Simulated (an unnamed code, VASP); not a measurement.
# Mg11B24C24: VASP beside the unnamed code

Aim: how closely do two programs agree when they are given the same cell, functional and k mesh? Of the first pair: The structure shown is the start of the unnamed-code relaxation below; VASP solves that cell, so the two are compared at the walk's first step.

Program: the unnamed code. Level of theory: plane waves, with VASP 6.6.1 beside it; HSE06. Results are calculated unless marked as measured.

### 1. The structure

The cell holds 59 atoms: 11 Mg, 24 B and 24 C. Its edges and angles: a = 8.528 Å, b = 8.528 Å, c = 8.298 Å, α = 90.0°, β = 90.0°, γ = 65.6°. It derives from MgB2C2 (MgB2C2 (Pnnm)). Nearest the centre at fractional (0.503, 0.718, 0.500): C45 at 0.04 Å, B32 at 1.57 Å, B24 at 1.59 Å, B23 at 1.60 Å, Mg8 at 2.35 Å, Mg6 at 2.42 Å, C58 at 2.74 Å, C53 at 2.74 Å. The cell carries charge −2.

Coordinates:

```
Mg B C
1.0
     4.61714    7.17054    0.00000
    -4.61714    7.17054    0.00000
     0.00000    0.00000    8.29777
Mg B C
11 24 24
Direct
  0.99946 0.50489 0.16673
  0.49531 0.00367 0.16574
  0.99659 0.99790 0.99969
  0.49628 0.50168 0.99667
  0.00208 0.49490 0.49929
  0.49582 0.00442 0.49944
  0.00283 0.99812 0.32937
  0.49571 0.49958 0.33191
  0.99665 0.49972 0.83658
  0.50413 0.99575 0.83456
  0.99909 0.99996 0.67139
  0.30711 0.41795 0.16695
  0.80577 0.91886 0.16822
  0.19011 0.07701 0.16308
  0.69567 0.57550 0.17079
  0.42207 0.81018 0.99638
  0.92105 0.31157 0.00195
  0.07561 0.68970 0.99829
  0.57549 0.19075 0.99681
  0.30298 0.42455 0.49684
  0.80314 0.92714 0.49845
  0.18938 0.08060 0.50275
  0.69732 0.57533 0.50280
  0.42542 0.80975 0.33367
  0.92189 0.31152 0.33159
  0.07220 0.69575 0.33403
  0.58023 0.18807 0.33339
  0.30607 0.41890 0.83544
  0.80650 0.92096 0.82895
  0.18920 0.08084 0.83572
  0.69359 0.57489 0.82909
  0.42018 0.80906 0.66264
  0.92580 0.30754 0.66998
  0.08179 0.69222 0.66875
  0.57744 0.18883 0.66460
  0.00280 0.21567 0.16258
  0.50528 0.71315 0.16644
  0.49285 0.28337 0.16885
  0.99311 0.78345 0.16928
  0.21941 0.50665 0.00023
  0.71806 0.00173 0.99527
  0.28241 0.99818 0.99533
  0.78669 0.49634 0.99906
  0.00153 0.21717 0.49554
  0.50434 0.71460 0.49661
  0.49612 0.27990 0.50396
  0.00167 0.78236 0.49873
  0.21595 0.50266 0.32911
  0.71602 0.00391 0.33766
  0.28018 0.00221 0.33510
  0.78649 0.49381 0.33412
  0.00222 0.22153 0.83690
  0.50132 0.71508 0.83059
  0.49269 0.28325 0.83151
  0.99505 0.77899 0.83519
  0.22333 0.50064 0.66586
  0.71702 0.00302 0.66199
  0.28380 0.99839 0.67068
  0.78392 0.49235 0.66588
```

### 2. The unnamed code: relaxation, HSE06

The unnamed code runs on its PAW soft_1 files.

The two programs are compared at the cell with which this relaxation starts, whose forces are those of its first step.

The input, input.yaml:

```yaml
crystal:
  lattice:
    - [4.61713647, 7.17054466, 0.0]
    - [-4.61713647, 7.17054466, 0.0]
    - [0.0, 0.0, 2.76592291]
  atoms:
    - { symbol: Mg, position: [0.0, 0.5, 0.5] }
    - { symbol: Mg, position: [0.5, 0.0, 0.5] }
    - { symbol: Mg, position: [0.0, 0.0, 0.0] }
    - { symbol: Mg, position: [0.5, 0.5, 0.0] }
    - { symbol: B, position: [0.306868, 0.422731, 0.5] }
    - { symbol: B, position: [0.806868, 0.922731, 0.5] }
    - { symbol: B, position: [0.193132, 0.077269, 0.5] }
    - { symbol: B, position: [0.693132, 0.577269, 0.5] }
    - { symbol: B, position: [0.422731, 0.806868, 0.0] }
    - { symbol: B, position: [0.922731, 0.306868, 0.0] }
    - { symbol: B, position: [0.077269, 0.693132, 0.0] }
    - { symbol: B, position: [0.577269, 0.193132, 0.0] }
    - { symbol: C, position: [0.002565, 0.218251, 0.5] }
    - { symbol: C, position: [0.502565, 0.718251, 0.5] }
    - { symbol: C, position: [0.497435, 0.281749, 0.5] }
    - { symbol: C, position: [0.997435, 0.781749, 0.5] }
    - { symbol: C, position: [0.218251, 0.502565, 0.0] }
    - { symbol: C, position: [0.718251, 0.002565, 0.0] }
    - { symbol: C, position: [0.281749, 0.997435, 0.0] }
    - { symbol: C, position: [0.781749, 0.497435, 0.0] }
  supercell: [1, 1, 3]
  defects: [{ vacancy: 43 }]
total_charge: -2
basis:
  ecutwfc: 420
  xc_grid: 2
hamiltonian:
  xc: hse06
  pseudopotentials: { kind: paw, paw: { folder: soft_1 } }
kpoints:
  mp_grid: { grid: [1, 1, 1] }
scf:
  occupations: { method: fixed }
  max_iter: 100
output:
  forces: true
  charged_corrections:
    epsilon: [10.49, 6.47, 9.36]
    static_epsilon: [15.97, 10.3, 13.23]
    defect_position: [0.502565, 0.71825, 0.5]
relax:
  f_tol: 0.03
  max_steps: 45
  random_displacement: { amplitude: 0.04, seed: 536 }
checkpoint:
  write: "../qm2.hrelax.run"
  compress: false
  write_wavefunctions: true
  write_every: 100000
```

On the command line:

```bash
> dft run input.yaml --threads 4 --pin off --max-ram 9420MiB --backend cpu --events-out ev --progress --plain --runs-dir out
```

Numbers of over 12 decimals in the logs are rounded to 6 here.

Log:

```text
exact exchange: scf.exx.singularity resolves to wigner_seitz, which cuts the screened interaction at the faces of the exchange supercell's Wigner-Seitz cell, so that each pair interacts once, at the shortest of its separations (the periodic images that this leaves out come, for a point-like exchange hole, to about 0.040 eV on a filled level). The cut falls within the interaction's reach, and what an exchange supercel [...]
Engine: dft, aarch64-unknown-linux-gnu
Pseudopotentials: kind: paw
Pseudopotential: Mg, paw, valence charge 10, recommended cutoff 420 eV (normal), soft_1/Mg.paw
Pseudopotential: B, paw, valence charge 3, recommended cutoff 420 eV (normal), soft_1/B.paw
Pseudopotential: C, paw, valence charge 4, recommended cutoff 420 eV (normal), soft_1/C.paw
Functional definition: HSE06
  parameter a = 0.25
  parameter omega = 0.11/bohr
  exchange = pbe_x - a*pbe_x_sr(omega) + a*exact_x_sr(omega)
  correlation = pbe_c
davidson cushion auto → on  (no smearing: the cushion is to keep the highest requested band from converging to the state above it; pin scf.eigensolver.cushion to override)
Crystal: 59 atoms, lattice volume = 549.435 Å³
Basis set: ecut = 420 eV, 10723 PW (Γ), exchange–correlation on 120×120×120 points (8 copies of the dense FFT grid, shifted against one another)
Bands: 199, of which v1, the nominal top of the filled ones, is band 140 counted from 1 (139 counted from 0)
Symmetry: 1 space group operations
k-points: 1
Non-local potential: Mg, projectors of the file, l = 0: 3, l = 1: 2, l = 2: 1
Non-local potential: B, projectors of the file, l = 0: 2, l = 1: 2, l = 2: 1
Non-local potential: C, projectors of the file, l = 0: 2, l = 1: 2, l = 2: 1
PAW form: soft (Blöchl's): semilocal exchange-correlation on the pseudo side does not see the compensation charge
PAW frozen core: Mg, regenerated for the run's functional, and the local potential with it (the file was generated under x = pbe(κ = 0.804, μ = 0.219515), c = pbe(β = 0.066725))
PAW frozen core: B, regenerated for the run's functional, and the local potential with it (the file was generated under x = pbe(κ = 0.804, μ = 0.219515), c = pbe(β = 0.066725))
PAW frozen core: C, regenerated for the run's functional, and the local potential with it (the file was generated under x = pbe(κ = 0.804, μ = 0.219515), c = pbe(β = 0.066725))
PAW one-centre angular grid: Mg, 110 points (default); XC on 96 Gauss nodes
PAW one-centre angular grid: B, 110 points (default); XC on 64 Gauss nodes
PAW one-centre angular grid: C, 110 points (default); XC on 64 Gauss nodes
Initial density: superposition of atomic densities (chi_scale 0.1, normalization cell, long waves kept (reshape's long-wave potential 0.20 eV rms))
Initial wavefunctions: pseudopotential atomic-orbital guess
Functional: x = pbe(κ = 0.804, μ = 0.219515), c = pbe(β = 0.066725), warm-up for x = pbe(κ = 0.804, μ = 0.219515) + 0.25 (exact − pbe) at short range (hse, ω = 0.207870 Å⁻¹), c = pbe(β = 0.066725); HSE06 as pw.x's `hse` composes it (authors' and Libxc's form: `xc: wpbeh`)
SCF iter   1: F=—  HF=-30944.145532 eV  |F-HF|=—  |Δ(HF+E_count)|=         —  Δρ=1.08e-1  dr2=8.21e1  ethr=1.00e-1  ⟨swp⟩=6.0  Hψ=699  notcnv=0
preconditioner: auto → none  [insulator: Δε(μ)=2.380 eV  Ē_g=13.072 eV  n_scr=148 (ndim 8)  ℏωp=22.0 eV  f_vac=0.000]
iter 2 solved again at ethr=2.46e-3 eV; its pass at ethr=2.93e-2 eV (dr2=6.87e0 eV) is discarded
SCF iter   2: F=—  HF=-30917.298253 eV  |F-HF|=—  |Δ(HF+E_count)|=    2.68e1  Δρ=4.38e-2  dr2=7.07e0  ethr=2.46e-3  ⟨swp⟩=3.0  Hψ=1005  notcnv=0
SCF iter   3: F=—  HF=-30915.823584 eV  |F-HF|=—  |Δ(HF+E_count)|=    1.47e0  Δρ=1.63e-2  dr2=1.45e0  ethr=2.46e-3  ⟨swp⟩=3.0  Hψ=544  notcnv=0
SCF iter   4: F=—  HF=-30915.942506 eV  |F-HF|=—  |Δ(HF+E_count)|=   1.19e-1  Δρ=8.81e-3  dr2=1.52e0  ethr=5.19e-4  ⟨swp⟩=4.0  Hψ=560  notcnv=0
[...]
atom  38  C     -0.00286308    -0.00068165    -0.00403777
  atom  39  C      0.00138177     0.00123643    -0.00389672
  atom  40  C      0.00345679     0.00121443    -0.00567446
  atom  41  Mg    -0.00065860     0.00261545    -0.00229357
  atom  42  Mg    -0.00053801     0.00011960    -0.00207200
  atom  43  Mg     0.00019502    -0.00038621     0.00011264
  atom  44  B     -0.00474379    -0.00394213    -0.00161041
  atom  45  B     -0.00106213    -0.00250946    -0.00161535
  atom  46  B      0.00262540     0.00270639    -0.00251288
  atom  47  B      0.00382717     0.00083949    -0.00090475
  atom  48  B     -0.00338414     0.00453402     0.00035031
  atom  49  B     -0.00085844    -0.00060567     0.00024495
  atom  50  B     -0.00086965    -0.00130989     0.00053011
  atom  51  B      0.00333601    -0.00413207    -0.00086330
  atom  52  C      0.00181427     0.00007658    -0.00091924
  atom  53  C     -0.00149742     0.00297305    -0.00110421
  atom  54  C      0.00059075    -0.00144363     0.00051514
  atom  55  C      0.00036013    -0.00037477    -0.00089801
  atom  56  C     -0.00084357    -0.00122186     0.00088626
  atom  57  C      0.00021865    -0.00091197     0.00062988
  atom  58  C     -0.00205836    -0.00134538     0.00011344
  atom  59  C      0.00283825     0.00146208     0.00073123
  max |Σ_I F_I| component: 1.22e-4 eV/Å
--- Charged-cell corrections in eV (Makov–Payne, q = -2.000 e, ε = [15.970, 10.300, 13.230]) ---
  F (periodic)     = -30925.311768  (uncorrected; the corrections below are reported, never added to it)
  E_corr1          = +0.775152  (monopole, q²α_M/2ε̄L, of the cell on which ε is isotropic)
  F Makov-Payne    = -30924.536616  (F + E_corr1; no measured alignment; for a localised charge, not one spread in a band: unchecked)
  no potential alignment in this run, which stands beside a crystal: run the host's input off dft write-host-input, and read the two finished runs by dft place-levels (neither reads a slab, a wire or a sheet, whose cell leaves a vacuum)
--- Band table (eV) ---
  k-point 0: bands = [... 136 lower, 6.4922, 6.5440, 6.6365, 7.2509, 9.7713, 9.7979, 10.0570, 10.6282, ... 36 higher]
  guard bands above this table: 19 of the run's 199 bands. The solve was not asked for them (output.publish_guard_bands: true or output.eigenvalues: true publishes all)
--- Relaxed structure (5 steps of the walk, 5 accepted, 0 SCFs on fresh bases) ---
  F+E_penalty+E_count = -30925.31176805 eV   max|allowed force component| = 8.068e-3 eV/Å
  atoms:
    - { symbol: Mg, position: [-0.000489559, 0.499808, 0.166246] }
    - { symbol: Mg, position: [0.499512, -0.000197489, 0.166254] }
    - { symbol: Mg, position: [-0.000509133, -0.000175695, -0.000666029] }
    - { symbol: Mg, position: [0.499530, 0.499747, -0.019028] }
    - { symbol: B, position: [0.302381, 0.432860, 0.166244] }
    - { symbol: B, position: [0.801561, 0.930858, 0.166257] }
    - { symbol: B, position: [0.197503, 0.068702, 0.166251] }
    - { symbol: B, position: [0.696676, 0.566688, 0.166266] }
    - { symbol: B, position: [0.434005, 0.801397, -0.00135428] }
    - { symbol: B, position: [0.929180, 0.301134, -0.00049881] }
    - { symbol: B, position: [0.069922, 0.698435, -0.000496246] }
    - { symbol: B, position: [0.565034, 0.198135, -0.00136079] }
    - { symbol: C, position: [0.00676474, 0.211821, 0.166258] }
    - { symbol: C, position: [0.509293, 0.712922, 0.166253] }
    - { symbol: C, position: [0.489754, 0.286600, 0.166259] }
    - { symbol: C, position: [0.992310, 0.787744, 0.166259] }
    - { symbol: C, position: [0.212861, 0.509479, -0.000912846] }
    - { symbol: C, position: [0.713133, 0.00777976, -0.000138873] }
    - { symbol: C, position: [0.285943, 0.991770, -0.000131847] }
    - { symbol: C, position: [0.786229, 0.490103, -0.000894624] }
    - { symbol: Mg, position: [-0.000499035, 0.499796, 0.500529] }
    - { symbol: Mg, position: [0.499530, -0.000251866, 0.500687] }
    - { symbol: Mg, position: [-0.000400893, -0.000242787, 0.333181] }
    - { symbol: Mg, position: [0.499499, 0.499765, 0.351533] }
    - { symbol: B, position: [0.301112, 0.430285, 0.502781] }
    - { symbol: B, position: [0.801593, 0.931411, 0.499927] }
    - { symbol: B, position: [0.197474, 0.068135, 0.499943] }
    - { symbol: B, position: [0.697910, 0.569205, 0.502791] }
    - { symbol: B, position: [0.434003, 0.801387, 0.333873] }
    - { symbol: B, position: [0.929156, 0.301121, 0.333012] }
    - { symbol: B, position: [0.069911, 0.698429, 0.333011] }
    - { symbol: B, position: [0.565026, 0.198119, 0.333870] }
    - { symbol: C, position: [0.00683836, 0.212219, 0.499522] }
    - { symbol: C, position: [0.513098, 0.717120, 0.499365] }
    - { symbol: C, position: [0.485904, 0.282365, 0.499358] }
    - { symbol: C, position: [0.992226, 0.787336, 0.499521] }
    - { symbol: C, position: [0.212827, 0.509450, 0.333411] }
    - { symbol: C, position: [0.713127, 0.00776681, 0.332641] }
    - { symbol: C, position: [0.285927, 0.991754, 0.332645] }
    - { symbol: C, position: [0.786194, 0.490079, 0.333431] }
    - { symbol: Mg, position: [-0.000458479, 0.499738, 0.831950] }
    - { symbol: Mg, position: [0.499563, -0.000276501, 0.831826] }
    - { symbol: Mg, position: [-0.000465702, -0.000219214, 0.666256] }
    - { symbol: B, position: [0.301139, 0.430326, 0.829720] }
    - { symbol: B, position: [0.801598, 0.931417, 0.832565] }
    - { symbol: B, position: [0.197484, 0.068143, 0.832576] }
    - { symbol: B, position: [0.697934, 0.569236, 0.829738] }
    - { symbol: B, position: [0.433811, 0.795824, 0.666258] }
    - { symbol: B, position: [0.928714, 0.303749, 0.666254] }
    - { symbol: B, position: [0.070367, 0.695812, 0.666256] }
    - { symbol: B, position: [0.565224, 0.203682, 0.666254] }
    - { symbol: C, position: [0.00685591, 0.212235, 0.832994] }
    - { symbol: C, position: [0.513111, 0.717123, 0.833155] }
    - { symbol: C, position: [0.485929, 0.282387, 0.833142] }
    - { symbol: C, position: [0.992234, 0.787345, 0.832995] }
    - { symbol: C, position: [0.207977, 0.505173, 0.666249] }
    - { symbol: C, position: [0.713579, 0.010660, 0.666247] }
    - { symbol: C, position: [0.285506, 0.988881, 0.666259] }
    - { symbol: C, position: [0.791064, 0.494375, 0.666259] }
```

Wall time 2.4 min (4 threads of Arm Neoverse V1, shared host); peak memory 1.2 GiB.

The column dr2 measures how far the density is from self-consistency, as an energy; F and HF (Harris–Foulkes) agree once it is small.

[end of part 1 of 2]

[Lines on the potential files, build, host, timing and source positions are cut from VASP's logs without a mark.]

[Logs are printed without paths, hosts, clocks, repeated set-up lines and the standing remarks that a program may print on its own settings, such as how far it seeks lower states.]

[Hosts, paths, dates, database ids (printed as entryN), source tags and the programs' standing remarks are cut or masked in the printed files.]

[VASP runs that did not converge can be left out without a line of their own.]
